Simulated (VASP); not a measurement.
# PW (Pnma) in VASP: further runs

Runs on PW. Level: PBEsol. Tasks: single point.

Program: VASP 6.6.1. These are calculated values, not measurements. Logs are shortened: lines on timing, memory, paths and dates and some standing lists are left out, and cuts for length are marked.

### 1 The cell of the first run

Symmetry: Pnma, No. 62, orthorhombic system. Conventional cell: a = 5.695 Å, b = 3.238 Å, c = 6.202 Å, α = 90.00°, β = 90.00°, γ = 90.00°. P (site symmetry m) has 6 W at 2.46 to 2.53 Å and 4 P at 2.76 to 3.24 Å within 3.3 Å. Within 3.3 Å of W (site symmetry m) lie 6 P at 2.46 to 2.53 Å and 6 W at 2.84 to 3.24 Å.

### 2 Single point, PBEsol

Contents of INCAR:

```
ALGO     = Normal         # electronic algorithm
EDIFF    = 1E-6           # SCF threshold, eV
ENCUT    = 500            # plane-wave cutoff, eV
GGA      = PS             # functional
GGA_COMPAT= False        
ISIF     = 2              # what is computed and relaxed
ISMEAR   = 0              # smearing method
LASPH    = True           # aspherical terms in the spheres
LCHARG   = True           # write CHGCAR
LELF     = True           # ELF
LREAL    = False          # projectors in reciprocal space
LVHAR    = True         
LWAVE    = False          # write WAVECAR
NBANDS   = 48             # bands
NELM     = 120            # most SCF steps
PREC     = Accurate       # precision mode
SIGMA    = 0.1            # smearing width, eV
```

Contents of KPOINTS:

```
k-points
0
Gamma
  4 6 4
```

Contents of POSCAR:

```
PW
1.0
    5.6949301597      0.0000000000      0.0000000000
    0.0000000000      3.2383019733      0.0000000000
    0.0000000000      0.0000000000      6.2015082781
P W
4 4
Direct
    0.8175271974      0.7500000000      0.5656508323
    0.1824728026      0.2500000000      0.4343491677
    0.6824728026      0.2500000000      0.0656508323
    0.3175271974      0.7500000000      0.9343491677
   -0.0137969604      0.7500000000      0.1877097617
    0.0137969604      0.2500000000      0.8122902383
    0.5137969604      0.2500000000      0.6877097617
    0.4862030396      0.7500000000      0.3122902383
```

Potentials or basis: VASP PAW PBE potentials, release 64 (P, W_sv).

On the command line:

```console
$ cat potpaw_PBE.64/P/POTCAR potpaw_PBE.64/W_sv/POTCAR > POTCAR
$ mpirun -np 1 vasp_std > vasp.out
```

OUTCAR:

```text
EDIFF = 1E-6
   ENCUT = 500
   GGA = PS
   ISIF = 2
   ISMEAR = 0
   LASPH = True
   LREAL = False
   NELM = 120
   PREC = Accurate

 ion  position               nearest neighbor table
   1  0.818  0.750  0.566-   8 2.46   7 2.49   7 2.49   6 2.49   6 2.49   5 2.53   2 2.76   2 2.76

   2  0.182  0.250  0.434-   7 2.46   8 2.49   8 2.49   5 2.49   5 2.49   6 2.53   1 2.76   1 2.76

   3  0.682  0.250  0.066-   6 2.46   5 2.49   5 2.49   8 2.49   8 2.49   7 2.53   4 2.76   4 2.76

   4  0.318  0.750  0.934-   5 2.46   6 2.49   6 2.49   7 2.49   7 2.49   8 2.53   3 2.76   3 2.76

   5  0.986  0.750  0.188-   4 2.46   3 2.49   3 2.49   2 2.49   2 2.49   1 2.53   6 2.84   6 2.84
                             8 2.95   8 2.95
   6  0.014  0.250  0.812-   3 2.46   4 2.49   4 2.49   1 2.49   1 2.49   2 2.53   5 2.84   5 2.84
                             7 2.95   7 2.95
   7  0.514  0.250  0.688-   2 2.46   1 2.49   1 2.49   4 2.49   4 2.49   3 2.53   8 2.84   8 2.84
                             6 2.95   6 2.95
   8  0.486  0.750  0.312-   1 2.46   2 2.49   2 2.49   3 2.49   3 2.49   4 2.53   7 2.84   7 2.84
                             5 2.95   5 2.95

  LATTYP: Found a simple orthorhombic cell.
 ALAT       =     3.2383019733
 B/A-ratio  =     1.7586161534
 C/A-ratio  =     1.9150494084

  Lattice vectors:

 A1 = (   0.0000000000,  -3.2383019733,   0.0000000000)
 A2 = (   5.6949301597,   0.0000000000,   0.0000000000)
 A3 = (   0.0000000000,   0.0000000000,   6.2015082781)

Analysis of symmetry for initial positions (statically):
=====================================================================
 Subroutine PRICEL returns:
 Original cell was already a primitive cell.

 Routine SETGRP: Setting up the symmetry group for a
 simple orthorhombic supercell.

 Subroutine GETGRP returns: Found  8 space group operations
 (whereof  2 operations were pure point group operations)
 out of a pool of  8 trial point group operations.

The static configuration has the point symmetry S_2 .
 The point group associated with its full space group is D_2h.

Analysis of symmetry for dynamics (positions and initial velocities):
=====================================================================
 Subroutine PRICEL returns:
 Original cell was already a primitive cell.

 Routine SETGRP: Setting up the symmetry group for a
 simple orthorhombic supercell.

 Subroutine GETGRP returns: Found  8 space group operations
 (whereof  2 operations were pure point group operations)
 out of a pool of  8 trial point group operations.

The dynamic configuration has the point symmetry S_2 .
 The point group associated with its full space group is D_2h.

 Subroutine INISYM returns: Found  8 space group operations
 (whereof  2 operations are pure point group operations),
 and found     1 'primitive' translations

----------------------------------------------------------------------------------------

                                     Primitive cell

  volume of cell :     114.3676

  direct lattice vectors                    reciprocal lattice vectors
     5.694930160  0.000000000  0.000000000     0.175594779  0.000000000  0.000000000
     0.000000000  3.238301973  0.000000000     0.000000000  0.308803814  0.000000000
     0.000000000  0.000000000  6.201508278     0.000000000  0.000000000  0.161251095

  length of vectors
     5.694930160  3.238301973  6.201508278     0.175594779  0.308803814  0.161251095

  position of ions in fractional coordinates (direct lattice)
     0.817527197  0.750000000  0.565650832
     0.182472803  0.250000000  0.434349168
     0.682472803  0.250000000  0.065650832
     0.317527197  0.750000000  0.934349168
     0.986203040  0.750000000  0.187709762
     0.013796960  0.250000000  0.812290238
     0.513796960  0.250000000  0.687709762
     0.486203040  0.750000000  0.312290238

  ion indices of the primitive-cell ions
   primitive index   ion index
                 1           1
                 2           2
                 3           3
                 4           4
                 5           5
                 6           6
                 7           7
                 8           8

----------------------------------------------------------------------------------------

 KPOINTS: k-points

Automatic generation of k-mesh.
 Grid dimensions read from file:
 generate k-points for:    4    6    4

 Generating k-lattice:

  Cartesian coordinates                     Fractional coordinates (reciprocal lattice)
     0.043898695  0.000000000  0.000000000     0.250000000  0.000000000  0.000000000
     0.000000000  0.051467302  0.000000000     0.000000000  0.166666667  0.000000000
     0.000000000  0.000000000  0.040312774     0.000000000  0.000000000  0.250000000

  Length of vectors
     0.043898695  0.051467302  0.040312774

  Shift w.r.t. Gamma in fractional coordinates (k-lattice)
     0.000000000  0.000000000  0.000000000

 Subroutine IBZKPT returns following result:
 ===========================================

 Found     36 irreducible k-points:

 Following reciprocal coordinates:
            Coordinates               Weight
  0.000000  0.000000  0.000000      1.000000
  0.250000  0.000000  0.000000      2.000000
  0.500000  0.000000  0.000000      1.000000
  0.000000  0.166667  0.000000      2.000000
  0.250000  0.166667  0.000000      4.000000
  0.500000  0.166667  0.000000      2.000000
[... 16 lines left out ...]
  0.250000  0.500000  0.250000      4.000000
  0.500000  0.500000  0.250000      2.000000
 [... further k-points ...]
   k-points           NKPTS =     36   k-points in BZ     NKDIM =     36   number of bands    NBANDS=     48
   number of dos      NEDOS =    301   number of ions     NIONS =      8
   total plane-waves  NPLWV =  48384
   dimension x,y,z NGX =    42 NGY =   24 NGZ =   48
   dimension x,y,z NGXF=    84 NGYF=   48 NGZF=   96
   ions per type =               4   4
   NGX,Y,Z   is equivalent  to a cutoff of  12.26, 12.32, 12.87 a.u.
   NGXF,Y,Z  is equivalent  to a cutoff of  24.52, 24.64, 25.74 a.u.
 SYSTEM =  unknown system
   PREC   = accura    normal or accurate (medium, high low for compatibility)
   ISTART =      0    job   : 0-new  1-cont  2-samecut
   ICHARG =      2    charge: 1-file 2-atom 10-const
   ISPIN  =      1    spin polarized calculation?
   LNONCOLLINEAR =      F non collinear calculations
   LSORBIT =      F    spin-orbit coupling
   LASPH  =      T    aspherical Exc in radial PAW
   ENCUT  =  500.0 eV  36.75 Ry    6.06 a.u.  10.38  5.90 11.31*2*pi/ulx,y,z
   NELM   =    120;   NELMIN=  2; NELMDL= -5     # of ELM steps
   EDIFF  = 0.1E-05   stopping-criterion for ELM
   LREAL  =      F    real-space projection
   EDIFFG = 0.1E-04   stopping-criterion for IOM
   NSW    =      0    number of steps for IOM
   IBRION =     -1    ionic relax: 0-MD 1-quasi-New 2-CG
   NFREE  =      0    steps in history (QN), initial steepest desc. (CG)
   ISIF   =      2    stress and relaxation
   ISYM   =      2    0-nonsym 1-usesym 2-fastsym
   POTIM  = 0.5000    time-step for ionic-motion
   TEBEG  =    0.0;   TEEND  =   0.0 temperature during run
   PSTRESS=    0.0 pullay stress
   NELECT =      76.0000    total number of electrons
   NUPDOWN=      -1.0000    fix difference up-down
   EMIN   =  10.00;   EMAX   =-10.00  energy-range for DOS
   EFERMI =   0.00;   METHOD = LEGACY
   ISMEAR =     0;   SIGMA  =   0.10  broadening in eV -4-tet -1-fermi 0-gaus
   EFERMI_NEDOS =   21; number of points for ismear=-14 and -15
   IALGO  =     38    algorithm
   IMIX   =      4    mixing-type and parameters
     AMIX     =   0.40;   BMIX     =  1.00
     AMIX_MAG =   1.60;   BMIX_MAG =  1.00
  volume/ion in A,a.u.               =      14.30        96.47
  Fermi-wavevector in a.u.,A,eV,Ry     =   1.428603  2.699669 27.768234  2.040908
  Thomas-Fermi vector in A             =   2.548647
   LORBIT       =      0    0 simple, 1 ext, 2 COOP (PROOUT), +10 PAW based schemes
   GGA     = PS    functional components
   LHFCALC =     F    Hartree Fock is set to
   AEXX    =    0.0000 exact exchange contribution
   IVDW    =     0    specifies the selected vdW correction
   LEPSILON=     F    determine dielectric tensor
   LRPA    =     F    only Hartree local field effects (RPA)
 non-spin polarized calculation
 Gauss-broadening in eV      SIGMA  =   0.10
  energy-cutoff  :      500.00
  volume of cell :      114.37
 maximum number of plane-waves:      2941
 NGX is ok and might be reduce to    42
   NGX = 21   NGY = 11   NGZ = 23

 number of electron      76.0000006 magnetization

 Free energy of the ion-electron system (eV)
  ---------------------------------------------------
  ext. energy  EPLUGINS =         0.00000000
  ---------------------------------------------------
  free energy    TOTEN  =       -81.93853634 eV

  energy without entropy =      -81.92161513  energy(sigma->0) =      -81.93007573

 E-fermi :  11.4426     XC(G=0): -12.9103

 val. band max:       11.4108807103   @ k =   0.2500   0.1667   0.2500
 cond. band min:      11.4525014981   @ k =   0.0000   0.5000   0.0000
 fundamental gap:      0.0416207878
 Fermi energy:        11.4426413341

 k-point     1 :       0.0000    0.0000    0.0000
  band No.  band energies     occupation
      1     -62.7511      2.00000
      2     -62.7270      2.00000
      3     -62.7126      2.00000
      4     -62.6885      2.00000
      5     -27.3445      2.00000
      6     -27.2763      2.00000
[... 40 lines left out ...]
     47      14.9594      0.00000
     48      15.0323      0.00000

 k-point     2 :       0.2500    0.0000    0.0000
  band No.  band energies     occupation
      1     -62.7476      2.00000
      2     -62.7305      2.00000
      3     -62.7090      2.00000
      4     -62.6920      2.00000
      5     -27.3118      2.00000
      6     -27.2275      2.00000
[... 40 lines left out ...]
     47      14.7987      0.00000
     48      15.0157      0.00000

 k-point     3 :       0.5000    0.0000    0.0000
  band No.  band energies     occupation
      1     -62.7390      2.00000
      2     -62.7390      2.00000
      3     -62.7005      2.00000
      4     -62.7005      2.00000
      5     -27.2589      2.00000
      6     -27.2589      2.00000
[... 1060 lines left out ...]
     47      15.3740      0.00000
     48      15.3741      0.00000

 k-point    24 :       0.5000    0.5000    0.2500
  band No.  band energies     occupation
      1     -62.7131      2.00000
      2     -62.7131      2.00000
      3     -62.7131      2.00000
      4     -62.7131      2.00000
      5     -27.2360      2.00000
      6     -27.2360      2.00000
[... 40 lines left out ...]
     47      14.7055      0.00000
     48      14.7055      0.00000

 [... further k-points ...]
[... 5 lines left out ...]
  --------------------------------------------------------------------------------------
  -------------------------------------------------------------------------------------
  Total        0.3239016      0.3059799      0.4515029      0.0000000      0.0000000      0.0000000
  in kB        4.5375409      4.2864766      6.3251095      0.0000000      0.0000000      0.0000000
  external PRESSURE =       5.0497090 kB  Pullay stress =       0.0000000 kB

 VOLUME and BASIS-vectors are now :
 -----------------------------------------------------------------------------
  energy-cutoff  :      500.00
  volume of cell :      114.37
      direct lattice vectors                 reciprocal lattice vectors
     5.694930160  0.000000000  0.000000000     0.175594779  0.000000000  0.000000000
     0.000000000  3.238301973  0.000000000     0.000000000  0.308803814  0.000000000
     0.000000000  0.000000000  6.201508278     0.000000000  0.000000000  0.161251095

 POSITION                                       TOTAL-FORCE (eV/Angst)
 -----------------------------------------------------------------------------------
      4.65576      2.42873      3.50789         0.019969     -0.000000     -0.009620
      1.03917      0.80958      2.69362        -0.019969     -0.000000      0.009620
      3.88663      0.80958      0.40713        -0.019969     -0.000000     -0.009620
      1.80830      2.42873      5.79437         0.019969     -0.000000      0.009620
      5.61636      2.42873      1.16408        -0.002871      0.000000      0.025218
      0.07857      0.80958      5.03742         0.002871      0.000000     -0.025218
      2.92604      0.80958      4.26484         0.002871     -0.000000      0.025218
      2.76889      2.42873      1.93667        -0.002871     -0.000000     -0.025218
 -----------------------------------------------------------------------------------
    total drift:                                0.000000     -0.000000     -0.000000

  FREE ENERGIE OF THE ION-ELECTRON SYSTEM (eV)
  ---------------------------------------------------
  free  energy   TOTEN  =       -81.9385363426 eV

  energy  without entropy=      -81.9216151267  energy(sigma->0) =      -81.93007573
```

Wall time 2.9 min (1 thread of Oxide Virtual Turin-like, shared host); peak memory 0.25 GiB.

Results:

```
Free energy            : -81.9385 eV
Pressure               : 0.5 GPa
Largest force          : 0.025 eV/Å
Band gap on the k mesh : zero (bands 38 and 39 overlap by 1.58 eV)
```

Forces on the atoms (eV/Å):
```
P    0.020  0.000 -0.010
P   -0.020  0.000  0.010
P   -0.020  0.000 -0.010
P    0.020  0.000  0.010
W   -0.003  0.000  0.025
W    0.003  0.000 -0.025
W    0.003  0.000  0.025
W   -0.003  0.000 -0.025
```

Caveat: the PAW data sets were made with another functional, which shifts forces and pressure a little; spin-orbit coupling is left out, which moves the levels of the heavy elements.

### 3 Single point, PBEsol

Contents of INCAR:

```
SYSTEM = PW
  ALGO = Normal
  EDIFF = 1E-6
  ENCUT = 500
  GGA = PS
  GGA_COMPAT = .False.
  ISIF = 2
  ISMEAR = 0
  LASPH = .True.
  LCHARG = .True.
  LELF = .True.
  LREAL = .False.
  LVHAR = .True.
  LWAVE = .False.
  NBANDS = 48
  NELM = 120
  PREC = Accurate
  SIGMA = 0.1
```

Contents of KPOINTS:

```
k-points
0
Gamma
  6 12 6
  0 0 0
```

Contents of POSCAR:

```
PW
1.0
    5.6900212487      0.0000000000      0.0000000000
    0.0000000000      3.2254870711      0.0000000000
    0.0000000000      0.0000000000      6.2230605132
P W
4 4
Direct
    0.8178529794      0.7500000000      0.5649720589
    0.1821470206      0.2500000000      0.4350279411
    0.6821470206      0.2500000000      0.0649720589
    0.3178529794      0.7500000000      0.9350279411
   -0.0133272451      0.7500000000      0.1880930035
    0.0133272451      0.2500000000      0.8119069965
    0.5133272451      0.2500000000      0.6880930035
    0.4866727549      0.7500000000      0.3119069965
```

Potentials or basis: VASP PAW PBE potentials, release 64 (P, W_sv).

On the command line:

```console
$ cat potpaw_PBE.64/P/POTCAR potpaw_PBE.64/W_sv/POTCAR > POTCAR
$ mpirun -np 1 vasp_std > vasp.out
```

Run time: 9.4 min. Hardware: 1 thread of Oxide Virtual Turin-like, shared host; peak memory 0.47 GiB.

It converged, with:

* Free energy: -81.9568 eV
* Pressure: 0.4 GPa
* Largest force: 0.010 eV/Å
* Band gap on the k mesh: zero (bands 38 and 39 overlap by 1.51 eV)

Forces in eV/Å, atoms in the order of the input:
```
P    0.010  0.000 -0.001
P   -0.010  0.000  0.001
P   -0.010  0.000 -0.001
P    0.010  0.000  0.001
W   -0.001  0.000  0.006
W    0.001  0.000 -0.006
W    0.001  0.000  0.006
W   -0.001  0.000 -0.006
```

Stress tensor (GPa, compression positive):
```
0.48 0.00 0.00
0.00 0.41 0.00
0.00 0.00 0.39
```

Levels at points of the mesh, in eV from the Fermi level:
| k point | band 34 | band 35 | band 36 | band 37 | band 38 | band 39 | band 40 | band 41 | band 42 | band 43 |
| --- | --- | --- | --- | --- | --- | --- | --- | --- | --- | --- |
| (0.00, 0.00, 0.00) | -1.35 | -1.09 | -0.98 | -0.93 | -0.72 | -0.53 | 0.53 | 0.87 | 1.15 | 1.39 |
| (0.50, 0.00, 0.00) | -2.73 | -1.34 | -1.34 | -0.53 | -0.53 | 0.54 | 0.54 | 1.36 | 1.36 | 1.76 |
| (0.00, 0.50, 0.00) | -2.62 | -2.56 | -2.56 | -0.36 | -0.36 | -0.05 | -0.05 | 2.14 | 2.14 | 2.73 |
| (0.50, 0.50, 0.00) | -2.59 | -2.59 | -2.59 | 0.98 | 0.98 | 0.98 | 0.98 | 2.40 | 2.40 | 2.40 |
| (0.00, 0.00, 0.50) | -2.25 | -1.80 | -1.80 | -1.43 | -1.43 | 0.09 | 0.09 | 0.99 | 0.99 | 2.55 |
| (0.50, 0.00, 0.50) | -2.83 | -1.58 | -1.58 | -0.82 | -0.82 | 0.41 | 0.41 | 0.76 | 0.76 | 2.21 |
| (0.00, 0.50, 0.50) | -2.74 | -1.86 | -1.86 | -0.50 | -0.50 | 0.55 | 0.55 | 2.27 | 2.27 | 2.43 |
| (0.50, 0.50, 0.50) | -2.15 | -2.15 | -2.15 | 0.37 | 0.37 | 0.37 | 0.37 | 2.22 | 2.22 | 2.22 |

Caveat: the PAW data sets were made with another functional, which shifts forces and pressure a little; spin-orbit coupling is left out, which moves the levels of the heavy elements.

The gap in the log of VASP goes by the Fermi energy; the results here count the filled bands.